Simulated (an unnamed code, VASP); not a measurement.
# CsCl: VASP beside the unnamed code

Aim: how closely do two programs agree when they are given the same cell, functional and k mesh? The cell comes out of the VASP series on this material, whose earlier steps may have relaxed, scaled or displaced it; both programs get it as it stands.

Program: the unnamed code. Level of theory: plane waves, with VASP 6.6.1 beside it; relaxation of cell and atoms at PBEsol with D3(BJ). Results are calculated unless marked as measured.

### Step 1. The structure

It takes space group Pm-3m (No. 221, cubic). Conventional cell: a = 3.991 Å, b = 3.991 Å, c = 3.991 Å, α = 90.00°, β = 90.00°, γ = 90.00°. Nearest to Cs lie 8 Cl at 3.46 Å. Nearest to Cl lie 8 Cs at 3.46 Å. Farther neighbours and most contacts between anions are not listed.

Structure file:

```cif
data_structure
_symmetry_space_group_name_H-M 'P 1'
_symmetry_Int_Tables_number 1
_cell_length_a 3.9914
_cell_length_b 3.9914
_cell_length_c 3.9914
_cell_angle_alpha 90.000
_cell_angle_beta 90.000
_cell_angle_gamma 90.000
_cell_volume 63.59
loop_
_atom_site_label
_atom_site_type_symbol
_atom_site_fract_x
_atom_site_fract_y
_atom_site_fract_z
_atom_site_occupancy
Cs1 Cs 0.00000 0.00000 0.00000 1
Cl2 Cl 0.50000 0.50000 0.50000 1
```

### Step 2. VASP: relaxation of cell and atoms, PBEsol with D3(BJ)

The relaxed volume is the usual yardstick between codes: its relative difference is about their pressure difference at one cell divided by the bulk modulus.

Lines of VASP's logs that name or quote its potential files are left out.

Contents of INCAR:

```
SYSTEM = CsCl
PREC = Accurate
ENCUT = 450
EDIFF = 1E-06
NELM = 100
ISMEAR = 0
SIGMA = 0.03
LREAL = .FALSE.
ALGO = Normal
GGA = PS
IVDW = 12
NBANDS = 14
LORBIT = 11
LWAVE = .FALSE.
LCHARG = .FALSE.
KPAR = 4
IBRION = 2
NSW = 50
ISIF = 3
EDIFFG = -0.006
```

Contents of POSCAR:

```
CsCl
1.0
    3.9914027101      0.0000000000      0.0000000000
    0.0000000000      3.9914027101      0.0000000000
    0.0000000000      0.0000000000      3.9914027101
Cs Cl
1 1
Direct
    0.0000000000      0.0000000000      0.0000000000
    0.5000000000      0.5000000000      0.5000000000
```

Contents of KPOINTS:

```
Automatic mesh
0
Gamma
6 6 6
0 0 0
```

Potentials, in the order of the species: Cs_sv and Cl (PBE family, release 64).

Run with:

```bash
mpirun -np 4 vasp_std
```

Numbers of over 12 decimals in the logs are rounded to 6 here.

What it wrote:

```text
[banner, memory and clock lines left out]
running    4 mpi-ranks, on    1 nodes
 distrk:  each k-point on    1 cores,    4 groups
 distr:  one band on    1 cores,    1 groups

 POSCAR found type information on POSCAR CsCl
 POSCAR found :  2 types and       2 ions
|                                                                             |
|               ----> ADVICE to this user running VASP <----                  |
|                                                                             |
|     You enforced a specific xc type in the INCAR file but a different       |
|     [... a line on the potential file left out ...]
|     I HOPE YOU KNOW WHAT YOU ARE DOING!                                     |
|                                                                             |

 LDA part: xc-table for (Slater+PW92), standard interpolation
 POSCAR, INCAR and KPOINTS ok, starting setup
 FFT: planning ... GRIDC
 FFT: planning ... GRID_SOFT
 FFT: planning ... GRID
 WAVECAR not read
 entering main loop
       N       E                     dE             d eps       ncg     rms          rms(c)
DAV:   1     0.856577640053E+02    0.85658E+02   -0.65276E+03   560   0.899E+02
DAV:   2    -0.104481153062E+01   -0.86703E+02   -0.80807E+02   812   0.164E+02
DAV:   3    -0.711512293562E+01   -0.60703E+01   -0.60532E+01   770   0.474E+01
DAV:   4    -0.716553279969E+01   -0.50410E-01   -0.50403E-01   614   0.542E+00
DAV:   5    -0.716613002491E+01   -0.59723E-03   -0.59722E-03   746   0.589E-01    0.222E+00
DAV:   6    -0.686823701174E+01    0.29789E+00   -0.33452E-01   668   0.375E+00    0.149E+00
DAV:   7    -0.683078826091E+01    0.37449E-01   -0.12319E-01   686   0.207E+00    0.920E-01
DAV:   8    -0.682953894405E+01    0.12493E-02   -0.13789E-02   644   0.756E-01    0.131E-01
DAV:   9    -0.682928153655E+01    0.25741E-03   -0.14331E-03   686   0.243E-01    0.839E-02
DAV:  10    -0.682936858132E+01   -0.87045E-04   -0.19087E-04   608   0.996E-02    0.162E-02
DAV:  11    -0.682937670949E+01   -0.81282E-05   -0.23048E-05   680   0.336E-02    0.971E-03
DAV:  12    -0.682937561092E+01    0.10986E-05   -0.44397E-06   698   0.140E-02    0.141E-03
DAV:  13    -0.682937566746E+01   -0.56545E-07   -0.25000E-07   304   0.326E-03
   1 F= -.73141782E+01 E0= -.73141782E+01  d E =-.731418E+01
 curvature:   0.00 expect dE= 0.000E+00 dE for cont linesearch  0.000E+00
 trial: gam= 0.00000 g(F)=  0.000E+00 g(S)=  0.888E-06 ort = 0.000E+00 (trialstep = 0.100E+01)
 search vector abs. value=  0.888E-06
 reached required accuracy - stopping structural energy minimisation
```

Parts of OUTCAR (step 2):

```text
ion  position               nearest neighbor table
   1  0.000  0.000  0.000-
   2  0.500  0.500  0.500-

  LATTYP: Found a simple cubic cell.
 ALAT       =     3.9914027101

 Subroutine GETGRP returns: Found 48 space group operations
 (whereof 48 operations were pure point group operations)

The static configuration has the point symmetry O_h .

 Found     20 irreducible k-points:

   k-points           NKPTS =     20   k-points in BZ     NKDIM =     20   number of bands    NBANDS=     14

   dimension x,y,z NGX =    28 NGY =   28 NGZ =   28
   dimension x,y,z NGXF=    56 NGYF=   56 NGZF=   56

   ENCUT  =  450.0 eV  33.07 Ry    5.75 a.u.   6.90  6.90  6.90*2*pi/ulx,y,z

   NELECT =      16.0000    total number of electrons

 k-points in reciprocal lattice and weights: Automatic mesh
   0.00000000  0.00000000  0.00000000       0.005
   0.16666667  0.00000000  0.00000000       0.028
   0.33333333  0.00000000  0.00000000       0.028
   0.50000000  0.00000000  0.00000000       0.014
   0.16666667  0.16666667  0.00000000       0.056
   0.33333333  0.16666667  0.00000000       0.111
   0.50000000  0.16666667  0.00000000       0.056
   0.33333333  0.33333333  0.00000000       0.056
   0.50000000  0.33333333  0.00000000       0.056
[...]
0.50000000  0.50000000  0.33333333       0.028
   0.50000000  0.50000000  0.50000000       0.005

 average (electrostatic) potential at core
       1 -48.3710       2 -92.6994

 E-fermi :   0.3477

 k-point     1 :       0.0000    0.0000    0.0000
  band No.  band energies     occupation
    ...
      4      -5.5327      2.00000
      5      -5.5327      2.00000
      6       0.1451      2.00000
      7       0.1451      2.00000
      8       0.1451      2.00000
      9       5.2685      0.00000
     10       5.2685      0.00000
     11       5.6491      0.00000
     12      10.4705      0.00000
     13      10.4705      0.00000
    ...

 k-point     2 :       0.1667    0.0000    0.0000
  band No.  band energies     occupation
    ...
      4      -5.4821      2.00000
      5      -5.4821      2.00000
      6      -0.2876      2.00000
      7       0.0600      2.00000
      8       0.0600      2.00000
      9       5.4761      0.00000
     10       6.0001      0.00000
     11       6.3937      0.00000
     12      10.2395      0.00000
     13      10.2395      0.00000
    ...

 k-point     3 :       0.3333    0.0000    0.0000
  band No.  band energies     occupation
    ...
      4      -5.3760      2.00000
      5      -5.3760      2.00000
      6      -0.9911      2.00000
      7      -0.1189      2.00000
      8      -0.1189      2.00000
      9       6.0275      0.00000
     10       7.3915      0.00000
     11       8.2196      0.00000
     12      10.0101      0.00000
     13      10.0101      0.00000
    ...

 Edisp (eV)   -0.48480

  Total       0.00350     0.00350     0.00350    -0.00000    -0.00000     0.00000
  in kB       0.08824     0.08824     0.08824    -0.00000    -0.00000     0.00000
  external pressure =        0.09 kB  Pullay stress =        0.00 kB

  energy-cutoff  :      450.00
  volume of cell :       63.59
      direct lattice vectors                 reciprocal lattice vectors
     3.991402710  0.000000000  0.000000000     0.250538488  0.000000000  0.000000000
     0.000000000  3.991402710  0.000000000     0.000000000  0.250538488  0.000000000
     0.000000000  0.000000000  3.991402710     0.000000000  0.000000000  0.250538488

 POSITION                                       TOTAL-FORCE (eV/Angst)
 -----------------------------------------------------------------------------------
      0.00000      0.00000      0.00000         0.000000      0.000000      0.000000
      1.99570      1.99570      1.99570         0.000000      0.000000      0.000000
 -----------------------------------------------------------------------------------
    total drift:                                0.000000      0.000000      0.000000

  FREE ENERGIE OF THE ION-ELECTRON SYSTEM (eV)
  ---------------------------------------------------
  free  energy   TOTEN  =        -7.3141781584 eV

  energy  without entropy=       -7.3141781584  energy(sigma->0) =       -7.31417816

 reached required accuracy - stopping structural energy minimisation

 total charge
# of ion       s       p       d       tot
------------------------------------------
    1        1.850   4.692   0.041   6.583
    2        1.582   3.530   0.000   5.112
--------------------------------------------------
tot          3.432   8.222   0.041  11.695

[... 3 further parts left out ...]
```

### Step 3. The unnamed code: relaxation of cell and atoms, PBEsol with D3(BJ)

The unnamed code runs on its default PAW (the set named soft_2) files.

The same cell, functional, mesh and smearing now go to the unnamed code, which takes its cutoff from its data sets.

Contents of input.yaml:

```yaml
crystal:
  lattice:
    - [3.9914027101, 0.0, 0.0]
    - [0.0, 3.9914027101, 0.0]
    - [0.0, 0.0, 3.9914027101]
  atoms:
    - { symbol: Cs, position: [0.0, 0.0, 0.0] }
    - { symbol: Cl, position: [0.5, 0.5, 0.5] }
hamiltonian:
  xc: pbesol
  pseudopotentials: { kind: paw }
  dispersion: d3bj
kpoints:
  mp_grid: { grid: [6, 6, 6] }
scf:
  occupations: { method: gaussian, width: 0.03 }
relax:
  f_tol: 0.01
  max_steps: 60
  cell: { stress_tol: 0.05 }
output:
  forces: true
  stress: true
  write_density: true
  write_potential: true
  elf: true
  volumetric_format: npy
```

Run with:

```bash
dft run input.yaml --threads 4 --pin off --max-ram 9216MiB --backend cpu --events-out ev --progress --plain --runs-dir out
```

What it wrote:

```text
Engine: dft, aarch64-unknown-linux-gnu
Pseudopotentials: kind: paw
Pseudopotential: Cs, paw, valence charge 9, recommended cutoff 420 eV (normal), Cs.paw
Pseudopotential: Cl, paw, valence charge 7, recommended cutoff 420 eV (normal), Cl.paw
Functional definition: PBEsol
  exchange = pbesol_x
  correlation = pbesol_c
Crystal: 2 atoms, lattice volume = 63.588 Å³
Basis set: ecut = 420 eV, 1237 PW (Γ), exchange–correlation on 54×54×54 points (8 copies of the dense FFT grid, shifted against one another)
Bands: 12, of which v1, the nominal top of the filled ones, is band 8 counted from 1 (7 counted from 0)
Symmetry: 48 space group operations
Space group: Pm-3m (ITA 221), of the structure as read, at distance tolerance 4.0e-5 Å
k-points: 20 of 216
Non-local potential: Cs, projectors of the file, l = 0: 3, l = 1: 2, l = 2: 2, l = 3: 2
Non-local potential: Cl, projectors of the file, l = 0: 2, l = 1: 2, l = 2: 2
PAW form: soft (Blöchl's): semilocal exchange-correlation on the pseudo side does not see the compensation charge
PAW frozen core: Cs, regenerated for the run's functional, and the local potential with it (the file was generated under x = pbe(κ = 0.804, μ = 0.219515), c = pbe(β = 0.066725))
PAW frozen core: Cl, regenerated for the run's functional, and the local potential with it (the file was generated under x = pbe(κ = 0.804, μ = 0.219515), c = pbe(β = 0.066725))
PAW one-centre angular grid: Cs, 194 points (default); XC on 64 Gauss nodes
PAW one-centre angular grid: Cl, 110 points (default); XC on 64 Gauss nodes
Initial density: superposition of atomic densities (neutral atoms: chi_scale 0, normalization atom), corrected by the library's trained network
Initial wavefunctions: pseudopotential atomic-orbital guess
Functional: x = pbesol(κ = 0.804, μ = 0.123457), c = pbesol(β = 0.046)
SCF iter   1: F=—  HF=-6650.996876 eV  |F-HF|=—  |Δ(HF+E_count)|=         —  Δρ=3.55e-3  dr2=1.28e-2  ethr=1.77e-3  ⟨swp⟩=7.3  Hψ=1634  notcnv=0
preconditioner: auto → none  [insulator: Δε(μ)=5.027 eV  Ē_g=12.215 eV  σ=0.030 eV  W_gap=1.00  n_scr=6 (ndim 8)  ℏωp=17.4 eV  f_vac=0.000  D(μ)=0.00/eV (n_scr^D=0)  ε∞_Penn≈3.0]
SCF iter   2: F=—  HF=-6650.993423 eV  |F-HF|=—  |Δ(HF+E_count)|=   3.45e-3  Δρ=1.16e-3  dr2=6.35e-4  ethr=7.99e-5  ⟨swp⟩=2.2  Hψ=608  notcnv=0
SCF iter   3: F=—  HF=-6650.993399 eV  |F-HF|=—  |Δ(HF+E_count)|=   2.38e-5  Δρ=5.30e-4  dr2=1.32e-4  ethr=3.97e-6  ⟨swp⟩=2.3  Hψ=396  notcnv=0
SCF iter   4: F=—  HF=-6650.993444 eV  |F-HF|=—  |Δ(HF+E_count)|=   4.48e-5  Δρ=1.78e-4  dr2=1.53e-5  ethr=8.26e-7  ⟨swp⟩=1.4  Hψ=295  notcnv=0
SCF iter   5: F=—  HF=-6650.993450 eV  |F-HF|=—  |Δ(HF+E_count)|=   6.20e-6  Δρ=2.95e-5  dr2=3.35e-7  ethr=9.56e-8  ⟨swp⟩=2.0  Hψ=361  notcnv=0
SCF iter   6: F=-6650.993450 eV  HF=-6650.993450 eV  |F-HF|=1.69e-9  |Δ(HF+E_count)|=   1.67e-7  Δρ=3.64e-6  dr2=5.93e-9  ethr=6.25e-10  ⟨swp⟩=7.5  Hψ=1279  notcnv=0
SCF 1 converged in 6 iterations: F = -6650.993450 eV  dr2 = 5.93e-9
  greatest PAW one-centre occupation: 0.926 electrons in one spin orbital (limit 2), on the Cs atom at site 0 (counted from 0), in its partial waves of l = 0
relax step   1: F+E_penalty+E_count = -6650.99345002 eV  Δ(F+E_penalty+E_count) = +0.000e0 eV  max|allowed force component| = 3.353e-30 eV/Å  Δτ_max = 0.0000 Å  P = -0.057 GPa  Ω = 63.588 Å³  (6 SCF iters, dr2 threshold 1.00e-7 eV, accepted)
[...]
relax step   2: F+E_penalty+E_count = -6650.99347368 eV  Δ(F+E_penalty+E_count) = -2.366e-5 eV  max|allowed force component| = 2.038e-30 eV/Å  Δτ_max = 0.0000 Å  P = -0.026 GPa  Ω = 63.499 Å³  energy of the carried Pulay correction = +4.511e-7 eV  (4 SCF iters, dr2 threshold 8.13e-9 eV, accepted)
[...]
relax step   3: F+E_penalty+E_count = -6650.99347268 eV  Δ(F+E_penalty+E_count) = +9.958e-7 eV  max|allowed force component| = 1.972e-30 eV/Å  Δτ_max = 0.0000 Å  P = -0.026 GPa  Ω = 63.499 Å³  stress off target by 2.60e-2 GPa  SCF on the basis re-selected at this cell (its energy is not comparable with the rows above)  (5 SCF iters)
basis re-selected at this cell: Δ(F+E_penalty+E_count) = +9.958e-7 eV, ΔP = +0.000 GPa vs the last step (what re-selecting the basis moved, of the pressure what is left beyond the Pulay correction that the steps carried, after the strain that the cell walked since its last selection, with what the two solves' SCF thresholds leave and, on support functions, any second-order correction that the steps lacked; it is no m [...]
SCF converged after 5 iterations
Free energy (F): -6650.993473 eV
Harris-Foulkes:  -6650.993473 eV  (|F-HF|=9.09e-13)
Internal energy: -6650.993473 eV  (E = F + TS)
E sigma→0 (E₀):  -6650.993473 eV
Fermi energy:    6.390845 eV
--- Per-component energies (eV) ---
  E_band       = -41.083161
  E_kinetic    = 305.140392
  E_local      = -387.187777  (includes V_loc(G=0)·N_el)
  E_nonlocal   = 60.158165
  E_hartree    = 124.741275
  E_xc         = -280.232810
  E_vxc        = -249.623647  (∫ρ·V_xc dr)
  E_paw        = -5625.344095  (= ΣΔE_a)
  E_vpaw       = -19.052899  (= ΣTr[D̂ρ^β])
  E_aug_tail   = 0.000092  (compensation charges beyond the density's cutoff)
  E_ewald      = -848.005593
  E_disp       = -0.485714  (pairwise vdW)
  E_core_change = 0.222592  (= ΣΔE_core)
  E_smearing   = -0.000000  (= −TS)
  E_closure    = -0.000000  (closes the sum)
  Σ components = -6650.993473   (vs F -6650.993473, Δ=0.00e0)
--- Forces (eV/Å), atoms counted from 1 ---
  atom   1  Cs     0.00000000    -0.00000000     0.00000000
  atom   2  Cl     0.00000000    -0.00000000    -0.00000000
  max |Σ_I F_I| component: 4.73e-30 eV/Å
--- Stress (GPa, compression-positive) ---
       -0.026013      -0.000000      -0.000000
       -0.000000      -0.026013       0.000000
       -0.000000       0.000000      -0.026013
  P = ⅓ Tr σ = -0.0260 GPa (-0.260 kbar)
--- Band table (eV; the first three rows and the last of 20) ---
  k-point 0: bands = [... 4 lower, -1.8324, 3.8225, 3.8225, 3.8225, 8.9591, 8.9591, 9.3485, 14.1416]
  k-point 1: bands = [... 4 lower, -1.7814, 3.3915, 3.7387, 3.7387, 9.1633, 9.6795, 10.0922, 13.8809]
  k-point 2: bands = [... 4 lower, -1.6743, 2.6904, 3.5623, 3.5623, 9.7124, 11.0740, 11.9025, 13.4242]
  k-point 19: bands = [... 4 lower, -2.5073, 2.4129, 2.4129, 2.4129, 12.6856, 12.6856, 12.6856, 14.6629]
--- Relaxed structure (2 steps of the walk, 2 accepted, 1 SCFs on fresh bases) ---
  F+E_penalty+E_count = -6650.99347268 eV   max|allowed force component| = 1.972e-30 eV/Å   (the final SCF, on the basis selected at the relaxed cell)
  cell:  # Å, volume = 63.4987 Å³
    - [3.989530, 0, 0]
    - [0, 3.989530, 0.0]
    - [0, 0.0, 3.989530]
  atoms:
    - { symbol: Cs, position: [0, 0, 0] }
    - { symbol: Cl, position: [0.500000, 0.500000, 0.500000] }
```

Run time: 2.2 s. Hardware: 4 threads of Arm Neoverse N1, shared host; peak memory 0.32 GiB.

### Step 4. Side by side

Known differences besides the PAW data sets themselves: both relaxations stop at a tolerance, which leaves soft axes loose, and VASP keeps its plane-wave basis; the cutoff is 420 eV in the unnamed code and 450 eV in VASP; the unnamed code makes its cores anew for this functional, VASP keeps those of its PBE data sets; VASP leaves aspherical gradient terms in its spheres out (LASPH is not set), the unnamed code keeps them; the unnamed code adds a Pulay correction to the stress that steers its cell, VASP none. Total energies have different zeros and are not compared.

The two programs side by side:

```
                                         quantity  unnamed  VASP  difference
                                      volume (Å³)   63.50  63.59     -0.14 %
edge a after relaxation, in the typed setting (Å)   3.990  3.991     -0.05 %
```

The walks stopped with -0.03 GPa left in the unnamed code and 0.01 GPa in VASP; each walk ends within a tolerance, so the volume difference is uncertain by about these residues over the bulk modulus, most in soft cells.

### Step 5. Summary of results

```json
{
  "difference in volume (relaxation of cell and atoms, PBEsol with D3(BJ))": "-0.14 %"
}
```

In words: The difference in volume is -0.14 % (relaxation of cell and atoms, PBEsol with D3(BJ)), within the 1.2 % picked in this series as the mark of a large difference, as far as the stopping tolerances let one tell. 1 further run on this material is not shown. How closely two codes agree says nothing of how well the functional describes the real material.

[Lines on the potential files, build, host, timing and source positions are cut from VASP's logs without a mark.]

[Logs are printed without paths, hosts, clocks, repeated set-up lines and the standing remarks that a program may print on its own settings, such as how far it seeks lower states.]

[Hosts, paths, dates, database ids (printed as entryN), source tags and the programs' standing remarks are cut or masked in the printed files.]
